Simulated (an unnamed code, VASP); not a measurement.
**HgC2S2N2 in two plane-wave programs**

One calculation is typed for both programs; each brings its own data sets. How far apart do they land? The cell is taken from a series of runs on this material, whose earlier steps may have relaxed, scaled, displaced or heated it; both programs get it as it stands.

Calculated with the unnamed code; plane waves, with VASP 6.6.1 beside it; PBE0.

## Step 1: Starting point

It takes space group C2/m (No. 12, monoclinic). The conventional cell has a = 10.878 Å, b = 4.042 Å, c = 6.435 Å, α = 90.00°, β = 95.28°, γ = 90.00°. Hg has 2 S at 2.43 Å nearest. Nearest to C lie 1 N at 1.18 Å and 1 S at 1.66 Å. S has 1 C at 1.66 Å and 1 Hg at 2.43 Å nearest. Nearest to N lie 1 C at 1.18 Å. Farther neighbours and most contacts between anions are not listed.

Coordinates:

```xyz
7
Lattice="5.4390 -2.0210 0.0000 5.4390 2.0210 0.0000 -0.5922 0.0000 6.4077" Properties=species:S:1:pos:R:3 pbc="T T T"
Hg    0.0000    0.0000    0.0000
C     2.7629    0.0000    1.4311
C     7.5229    0.0000    4.9766
S     1.2430    0.0000    2.0888
S     9.0429    0.0000    4.3189
N     3.8601    0.0000    1.0055
N     6.4257    0.0000    5.4022
```

## Step 2: VASP: single point, PBE0

With cell and atoms fixed, the geometry can't cause a difference; cores, projectors, grids and the points listed under the comparison can.

Lines of VASP's logs that name or quote its potential files are left out.

The run reads the wave functions of an earlier VASP run, which isn't shown here.

INCAR

```
SYSTEM = HgC2S2N2
PREC = Accurate
ENCUT = 520
EDIFF = 1E-06
NELM = 100
ISMEAR = 0
SIGMA = 0.01
LREAL = .FALSE.
ALGO = Normal
LHFCALC = .TRUE.
AEXX = 0.25
GGA = PE
LASPH = .TRUE.
NBANDS = 28
PRECFOCK = Fast
LORBIT = 11
LWAVE = .FALSE.
LCHARG = .FALSE.
KPAR = 4
NCORE = 2
ISIF = 2
```

POSCAR

```
HgC2S2N2
1.0
    5.4390000000     -2.0210000000      0.0000000000
    5.4390000000      2.0210000000      0.0000000000
   -0.5921680587      0.0000000000      6.4076955288
Hg C S N
1 2 2 2
Direct
    0.0000000000      0.0000000000      0.0000000000
    0.2661513025      0.2661513025      0.2233405963
    0.7338486975      0.7338486975      0.7766594037
    0.1320101513      0.1320101513      0.3259806969
    0.8679898487      0.8679898487      0.6740193031
    0.3633996325      0.3633996325      0.1569129335
    0.6366003675      0.6366003675      0.8430870665
```

KPOINTS

```
Automatic mesh
0
Gamma
4 4 2
0 0 0
```

The projector-augmented-wave data sets are Hg, C, S and N (PBE family, release 64).

Command:

```console
> mpirun -np 8 vasp_std
```

Numbers of over 12 decimals in the logs are rounded to 6 here.

What it wrote:

```text
[banner, memory and clock lines left out]
running    8 mpi-ranks, on    1 nodes
 distrk:  each k-point on    2 cores,    4 groups
 distr:  one band on    2 cores,    1 groups

 POSCAR found type information on POSCAR HgC S N
 POSCAR found :  4 types and       7 ions
 LDA part: xc-table for (Slater+PW92), standard interpolation
 found WAVECAR, reading the header
 POSCAR, INCAR and KPOINTS ok, starting setup
 FFT: planning ... GRIDC
 FFT: planning ... GRID_SOFT
 FFT: planning ... GRID
 reading WAVECAR
 the WAVECAR file was read successfully
 initial charge from wavefunction
 entering main loop
       N       E                     dE             d eps       ncg     rms          rms(c)
DAV:   1    -0.535290871061E+02   -0.53529E+02   -0.12068E+00   924   0.877E+00    0.336E+00
DAV:   2    -0.535466906881E+02   -0.17604E-01   -0.12854E-01   964   0.288E+00    0.221E+00
DAV:   3    -0.535437121348E+02    0.29786E-02   -0.16954E-02  1016   0.976E-01    0.147E+00
DAV:   4    -0.535432764109E+02    0.43572E-03   -0.28514E-03   976   0.320E-01    0.908E-01
DAV:   5    -0.535428713364E+02    0.40507E-03   -0.49661E-04   960   0.145E-01    0.539E-01
DAV:   6    -0.535427912267E+02    0.80110E-04   -0.24952E-04   960   0.952E-02    0.304E-01
DAV:   7    -0.535427699025E+02    0.21324E-04   -0.54670E-05   996   0.450E-02    0.172E-01
DAV:   8    -0.535427636307E+02    0.62718E-05   -0.15906E-05   980   0.232E-02    0.979E-02
DAV:   9    -0.535427622107E+02    0.14200E-05   -0.31229E-06   748   0.112E-02    0.578E-02
DAV:  10    -0.535427620519E+02    0.15875E-06   -0.15469E-06   528   0.823E-03
   1 F= -.53542762E+02 E0= -.53542762E+02  d E =-.290152E-11
```

OUTCAR, selected parts (step 2):

```text
ion  position               nearest neighbor table
   1  0.000  0.000  0.000-   4 2.43   5 2.43   7 2.75   7 2.75   6 2.75   6 2.75
   2  0.266  0.266  0.223-   6 1.18   4 1.66
   3  0.734  0.734  0.777-   7 1.18   5 1.66
   4  0.132  0.132  0.326-   2 1.66   1 2.43
   5  0.868  0.868  0.674-   3 1.66   1 2.43
   6  0.363  0.363  0.157-   2 1.18   1 2.75   1 2.75
   7  0.637  0.637  0.843-   3 1.18   1 2.75   1 2.75

  LATTYP: Found a base centered monoclinic cell.
 ALAT       =    10.8780000000
 B/A-ratio  =     0.3715756573
 C/A-ratio  =     0.5915609487
 COS(beta)  =    -0.0920230083

 Subroutine GETGRP returns: Found  4 space group operations
 (whereof  4 operations were pure point group operations)

The static configuration has the point symmetry C_2h.

 Found     14 irreducible k-points:

   k-points           NKPTS =     14   k-points in BZ     NKDIM =     32   number of bands    NBANDS=     28

   dimension x,y,z NGX =    48 NGY =   48 NGZ =   48
   dimension x,y,z NGXF=    96 NGYF=   96 NGZF=   96

   ENCUT  =  520.0 eV  38.22 Ry    6.18 a.u.  10.79 10.79 11.96*2*pi/ulx,y,z

   NELECT =      42.0000    total number of electrons

 k-points in reciprocal lattice and weights: Automatic mesh
   0.00000000  0.00000000  0.00000000       0.031
   0.25000000  0.00000000  0.00000000       0.125
   0.50000000  0.00000000  0.00000000       0.062
   0.25000000  0.25000000  0.00000000       0.062
   0.50000000  0.25000000  0.00000000       0.125
  -0.25000000  0.25000000  0.00000000       0.062
   0.50000000  0.50000000  0.00000000       0.031
   0.00000000  0.00000000  0.50000000       0.031
   0.25000000  0.00000000  0.50000000       0.125
[...]
-0.25000000  0.25000000  0.50000000       0.062
   0.50000000  0.50000000  0.50000000       0.031

  exchange ACFDT corr.  =         0.00000000  see jH, gK, PRB 81, 115126

 average (electrostatic) potential at core
       1 -36.4717       2 -50.8415       3 -50.8415       4 -87.1174       5 -87.1174
       6 -62.3059       7 -62.3059

 E-fermi :  -0.9684

 k-point     1 :       0.0000    0.0000    0.0000
  band No.  band energies     occupation
    ...
     17      -4.5566      2.00000
     18      -2.8855      2.00000
     19      -2.0805      2.00000
     20      -1.8240      2.00000
     21      -1.1619      2.00000
     22       3.1235      0.00000
     23       5.1633      0.00000
     24       5.4357      0.00000
     25       6.3653      0.00000
     26       7.0603      0.00000
    ...

 k-point     2 :       0.2500    0.0000    0.0000
  band No.  band energies     occupation
    ...
     17      -4.5573      2.00000
     18      -2.9596      2.00000
     19      -2.5292      2.00000
     20      -1.8664      2.00000
     21      -1.4444      2.00000
     22       3.4021      0.00000
     23       5.0678      0.00000
     24       5.9405      0.00000
     25       6.4287      0.00000
     26       6.5431      0.00000
    ...

 k-point     3 :       0.5000    0.0000    0.0000
  band No.  band energies     occupation
    ...
     17      -4.4932      2.00000
     18      -3.3527      2.00000
     19      -2.4196      2.00000
     20      -2.2902      2.00000
     21      -1.4628      2.00000
     22       3.6723      0.00000
     23       4.6871      0.00000
     24       6.3626      0.00000
     25       6.4021      0.00000
     26       6.8864      0.00000
    ...

  Total       -3.1196815      0.7540158     -0.1863210      0.0000000      0.0000000      1.1285539
  in kB      -35.4816331      8.5757834     -2.1191182      0.0000000      0.0000000     12.8355841
  external PRESSURE =      -9.6749893 kB  Pullay stress =       0.0000000 kB

  energy-cutoff  :      520.00
  volume of cell :      140.87
      direct lattice vectors                 reciprocal lattice vectors
     5.439000000 -2.021000000  0.000000000     0.091928663 -0.247402276  0.008495600
     5.439000000  2.021000000  0.000000000     0.091928663  0.247402276  0.008495600
    -0.592168059  0.000000000  6.407695529     0.000000000  0.000000000  0.156062347

 POSITION                                       TOTAL-FORCE (eV/Angst)
 -----------------------------------------------------------------------------------
      0.00000      0.00000      0.00000        -0.000000     -0.000000      0.000000
      2.76294      0.00000      1.43110         0.739151      0.000000     -0.287131
      7.52289      0.00000      4.97660        -0.739151      0.000000      0.287131
      1.24297      0.00000      2.08879         0.301531      0.000000     -0.274583
      9.04286      0.00000      4.31891        -0.301531      0.000000      0.274583
      3.86014      0.00000      1.00545        -1.094078      0.000000      0.396348
      6.42569      0.00000      5.40225         1.094078      0.000000     -0.396348
 -----------------------------------------------------------------------------------
    total drift:                                0.000000     -0.000000     -0.000000

  FREE ENERGIE OF THE ION-ELECTRON SYSTEM (eV)
  ---------------------------------------------------
  free  energy   TOTEN  =       -53.5427620519 eV

  energy  without entropy=      -53.5427620519  energy(sigma->0) =      -53.54276205

 total charge
# of ion       s       p       d       tot
------------------------------------------
    1        0.654   0.297   9.445  10.396
    2        0.930   1.717   0.000   2.647
    3        0.930   1.717   0.000   2.647
    4        1.340   2.392   0.000   3.732
    5        1.340   2.392   0.000   3.732
    6        1.315   2.523   0.000   3.837
    7        1.315   2.523   0.000   3.837
--------------------------------------------------
tot          7.824  13.560   9.445  30.829

[... 3 further parts left out ...]
```

The run ends at a pressure of -0.97 GPa, with forces up to 1.2 eV/Å.

[end of part 1 of 2]

[Lines on the potential files, build, host, timing and source positions are cut from VASP's logs without a mark.]

[Logs are printed without paths, hosts, clocks, repeated set-up lines and the standing remarks that a program may print on its own settings, such as how far it seeks lower states.]

[Hosts, paths, dates, database ids (printed as entryN), source tags and the programs' standing remarks are cut or masked in the printed files.]

[VASP runs that did not converge can be left out without a line of their own.]
